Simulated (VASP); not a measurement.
# Si32B (a cell with a defect) in VASP: a series of runs, part 2 of 2

VASP 6.6.1. Earlier steps stand in the parts before.

**3. Single point, PBE**

File INCAR:

```
SYSTEM = Si32B
  ALGO = Normal
  EDIFF = 1E-6
  ENCUT = 420
  GGA = PE
  GGA_COMPAT = .FALSE.
  ISIF = 2
  ISMEAR = 0
  LASPH = .TRUE.
  LCHARG = .TRUE.
  LELF = .TRUE.
  LREAL = Auto
  LVHAR = .TRUE.
  LWAVE = .FALSE.
  NBANDS = 88
  NELECT = 130.0
  NELM = 120
  PREC = Accurate
  SIGMA = 0.01
```

File KPOINTS:

```
Automatic mesh
0
Gamma
  1 1 1
  0.25 0.25 0.25
```

File POSCAR:

```
Si32B
1.0
   -5.4700139500      5.4700139500      5.4700139500
    5.4700139500     -5.4700139500      5.4700139500
    5.4700139500      5.4700139500     -5.4700139500
Si B
32 1
Direct
   -0.0107451109     -0.0099437936      0.2429810226
    0.0027429450      0.2547038183      0.0063703159
   -0.0057195260      0.5021881544      0.7538088838
    0.0045384751      0.7515015336      0.4997954101
    0.2539135334      0.0035667154      0.0063908369
    0.2459941583      0.2468024664      0.7564084335
    0.2130046588      0.4882468562      0.4998787928
    0.2473566057      0.7410347601      0.2458121470
    0.5013649171     -0.0049432472      0.7537692710
    0.4873910982      0.2140039649      0.4998812338
    0.5203837400      0.5211418773      0.2539283730
    0.4961059886      0.7481058545     -0.0068072811
    0.7506679108      0.0054377981      0.4998010963
    0.7402270118      0.2481472872      0.2457717074
    0.7472989576      0.4969182871     -0.0068250104
    0.7660533421      0.7667978071      0.7453768038
   -0.0024552420     -0.0016221353      0.4997243995
   -0.0173432600      0.2373268396      0.2421440012
   -0.0035339990      0.4972942334     -0.0002296159
    0.0119519311      0.7564898390      0.7527998413
    0.2365407439     -0.0165378136      0.2421772812
    0.2567029047      0.2575206918      0.0155218446
    0.2403099156      0.4949656575      0.7574522580
    0.2527995557      0.7494409950      0.4998274570
    0.4964728434     -0.0027285798     -0.0002474962
    0.4941503821      0.2410953502      0.7574255381
    0.4264749180      0.4274664557      0.4993515663
    0.5026922928      0.7597567690      0.2467837130
    0.7556817823      0.0127201954      0.7527849774
    0.7485943095      0.2536949874      0.4998287713
    0.7589611853      0.5034884131      0.2467632849
    0.7408041517      0.7416213756     -0.0160127937
    0.5994377204      0.6002360346      0.4996410910
```

Potentials or basis: VASP PAW PBE potentials, release 64 (Si, B).

Launch:

```bash
$ cat potpaw_PBE.64/Si/POTCAR potpaw_PBE.64/B/POTCAR > POTCAR
$ mpirun -np 1 vasp_std > vasp.out
```

OUTCAR:

```text
SYSTEM = Si32B
   EDIFF = 1E-6
   ENCUT = 420
   GGA = PE
   ISIF = 2
   ISMEAR = 0
   LASPH = .TRUE.
   LREAL = Auto
   NELECT = 130.0
   NELM = 120
   PREC = Accurate

 ion  position               nearest neighbor table
   1  0.989  0.990  0.243-  18 2.37  21 2.37  17 2.38  32 2.39
   2  0.003  0.255  0.006-  19 2.34  29 2.35  18 2.36  22 2.37
   3  0.994  0.502  0.754-  19 2.34  23 2.34  20 2.36  30 2.36
   4  0.005  0.752  0.500-  24 2.36  20 2.36  31 2.36  17 2.36
   5  0.254  0.004  0.006-  25 2.34  20 2.35  21 2.36  22 2.37
   6  0.246  0.247  0.756-  23 2.37  26 2.37  17 2.38  22 2.39
   7  0.213  0.488  0.500-  27 2.28  23 2.34  18 2.34  24 2.38
[... 343 lines left out ...]
  Total       -4.2893082     -4.2899887      5.3124054     -2.3895828      0.0082312     -0.0157364
  in kB      -10.4971775    -10.4988429     13.0009922     -5.8480002      0.0201442     -0.0385116
  external PRESSURE =      -2.6650094 kB  Pullay stress =       0.0000000 kB

 VOLUME and BASIS-vectors are now :
 -----------------------------------------------------------------------------
  energy-cutoff  :      420.00
  volume of cell :      654.67
      direct lattice vectors                 reciprocal lattice vectors
    -5.470013950  5.470013950  5.470013950     0.000000000  0.091407445  0.091407445
     5.470013950 -5.470013950  5.470013950     0.091407445  0.000000000  0.091407445
     5.470013950  5.470013950 -5.470013950     0.091407445  0.091407445  0.000000000

 POSITION                                       TOTAL-FORCE (eV/Angst)
 -----------------------------------------------------------------------------------
      1.33349      1.32473      9.49775        -0.000386      0.000149      0.003162
      1.41308     -1.34338      1.37339         0.002661     -0.001053      0.002104
      1.43159      6.81510      4.06236         0.001171     -0.000743     -0.000116
      6.81979     -1.35201      1.40166         0.001330     -0.001664     -0.001815
     -1.33444      1.40436      1.37346        -0.001089      0.001900      0.001227
      4.14199      4.13314     -1.44196         0.003212      0.004441      0.000568
[... 25 lines left out ...]
      5.38689      5.37795      2.72646        -0.011589     -0.009939      0.018680
      2.73741      2.72868      3.82919        -0.000381     -0.000988      0.019826
 -----------------------------------------------------------------------------------
    total drift:                                0.003171     -0.004349      0.002980

  FREE ENERGIE OF THE ION-ELECTRON SYSTEM (eV)
  ---------------------------------------------------
  free  energy   TOTEN  =      -180.5035888679 eV

  energy  without entropy=     -180.5035888679  energy(sigma->0) =     -180.50358887
```

stdout:

```text
POSCAR found type information on POSCAR SiB
 POSCAR found :  2 types and      33 ions
 scaLAPACK will be used
 LDA part: xc-table for (Slater+PW92), standard interpolation
 POSCAR, INCAR and KPOINTS ok, starting setup
 FFT: planning ... GRIDC
 FFT: planning ... GRID_SOFT
 FFT: planning ... GRID
 WAVECAR not read
 entering main loop
 the old and the new charge density differ
 old charge density:   131.00000 new  130.00000
    0.203E+01
```

It took 2.6 min on 1 thread of Intel Xeon 8481C, shared host; peak memory 0.54 GiB.

What came out:

| Quantity | Value |
| --- | --- |
| Free energy | -180.5036 eV |
| Largest force | 0.032 eV/Å |

Forces on the atoms (eV/Å):
```
Si   0.000  0.000  0.003
Si   0.003 -0.001  0.002
Si   0.001 -0.001  0.000
Si   0.001 -0.002 -0.002
Si  -0.001  0.002  0.001
Si   0.003  0.004  0.001
Si  -0.016  0.002 -0.001
Si  -0.002 -0.001  0.001
Si   0.000  0.002  0.000
Si   0.002 -0.017 -0.002
Si  -0.015 -0.018  0.003
Si   0.001 -0.002  0.002
Si  -0.004  0.003 -0.004
Si   0.000  0.000  0.001
Si  -0.001  0.001  0.001
Si   0.024  0.020 -0.005
Si   0.002 -0.002 -0.005
Si   0.003  0.001  0.000
Si  -0.001  0.003  0.003
Si   0.005 -0.005 -0.006
Si   0.001  0.001  0.003
Si   0.003  0.005  0.006
Si   0.000  0.001 -0.001
Si  -0.002 -0.001 -0.003
Si   0.002 -0.001  0.003
Si   0.002 -0.001  0.000
Si   0.005  0.011 -0.011
Si   0.000  0.007 -0.010
Si  -0.009  0.003 -0.007
Si   0.000 -0.004 -0.002
Si   0.004 -0.002 -0.009
Si  -0.012 -0.010  0.019
B    0.000 -0.001  0.020
```

Caveat: the k points lie up to 0.81 Å⁻¹ apart, too coarse for converged energies, forces and pressures; the cell carries a net charge on a neutralising background, which shifts energy and pressure; the cell is charged against a uniform background, so pressure and absolute levels hang on convention.

**4. Single point, PBE**

File INCAR:

```
SYSTEM = Si32B
ALGO = Normal
EDIFF = 1E-6
ENCUT = 420
GGA = PE
GGA_COMPAT = .FALSE.
ISIF = 2
ISMEAR = -1
LASPH = .TRUE.
LCHARG = .FALSE.
LREAL = Auto
LWAVE = .FALSE.
NBANDS = 88
NELECT = 130.0
NELM = 120
PREC = Accurate
SIGMA = 0.01
```

File KPOINTS:

```
k-points
0
G
  1 1 1
  0 0 0
```

Changes to POSCAR since step 3:

```diff
@@ -2,5 +2,5 @@
 1.0
-   -5.4700139500      5.4700139500      5.4700139500
-    5.4700139500     -5.4700139500      5.4700139500
-    5.4700139500      5.4700139500     -5.4700139500
+   -5.4700139511      5.4700139511      5.4700139511
+    5.4700139511     -5.4700139511      5.4700139511
+    5.4700139511      5.4700139511     -5.4700139511
 Si B
```

Launch:

```bash
$ cat potpaw_PBE.64/Si/POTCAR potpaw_PBE.64/B/POTCAR > POTCAR
$ mpirun -np 1 vasp_gam > vasp.out
```

It took 87 s on 1 thread of Intel Xeon 8481C, shared host; peak memory 0.53 GiB.

It converged, with:

```yaml
Free_energy: -178.8495 eV
Largest_force: 1.100 eV/Å
```

Forces in eV/Å, atoms in the order of the input:
```
Si   0.159  0.160  0.183
Si   0.194 -0.170 -0.287
Si   0.253  0.138  0.161
Si   0.188 -0.191 -0.130
Si  -0.170  0.193 -0.288
Si  -0.160 -0.157  0.177
Si  -0.261  0.246  0.010
Si  -0.257 -0.141  0.158
Si   0.138  0.255  0.161
Si   0.248 -0.264  0.009
Si   0.235  0.233 -0.108
Si   0.168 -0.194 -0.287
Si  -0.192  0.190 -0.132
Si  -0.142 -0.254  0.158
Si  -0.194  0.168 -0.288
Si  -0.230 -0.233 -0.119
Si   0.002 -0.003 -0.028
Si  -0.112 -0.096 -0.067
Si  -0.001  0.004  0.101
Si  -0.046  0.126  0.076
Si  -0.096 -0.113 -0.065
Si   0.178  0.178  0.175
Si   0.098  0.119 -0.069
Si  -0.172  0.174 -0.065
Si   0.003 -0.001  0.101
Si   0.120  0.097 -0.067
Si   0.002  0.008 -0.911
Si   0.054 -0.123  0.072
Si   0.122 -0.048  0.075
Si   0.177 -0.176 -0.063
Si  -0.126  0.052  0.073
Si  -0.179 -0.178  0.186
B   -0.001  0.001  1.100
```

Levels at points of the mesh, in eV from the Fermi level:
```csv
k point,band 61,band 62,band 63,band 64,band 65,band 66,band 67,band 68,band 69,band 70
"(0.00, 0.00, 0.00)",-1.35,-0.87,-0.34,-0.30,-0.09,0.09,0.20,0.43,0.59,0.79
```

Caveat: the k points lie up to 0.81 Å⁻¹ apart, too coarse for converged energies, forces and pressures; the cell carries a net charge on a neutralising background, which shifts energy and pressure; the cell is charged against a uniform background, so pressure and absolute levels hang on convention.
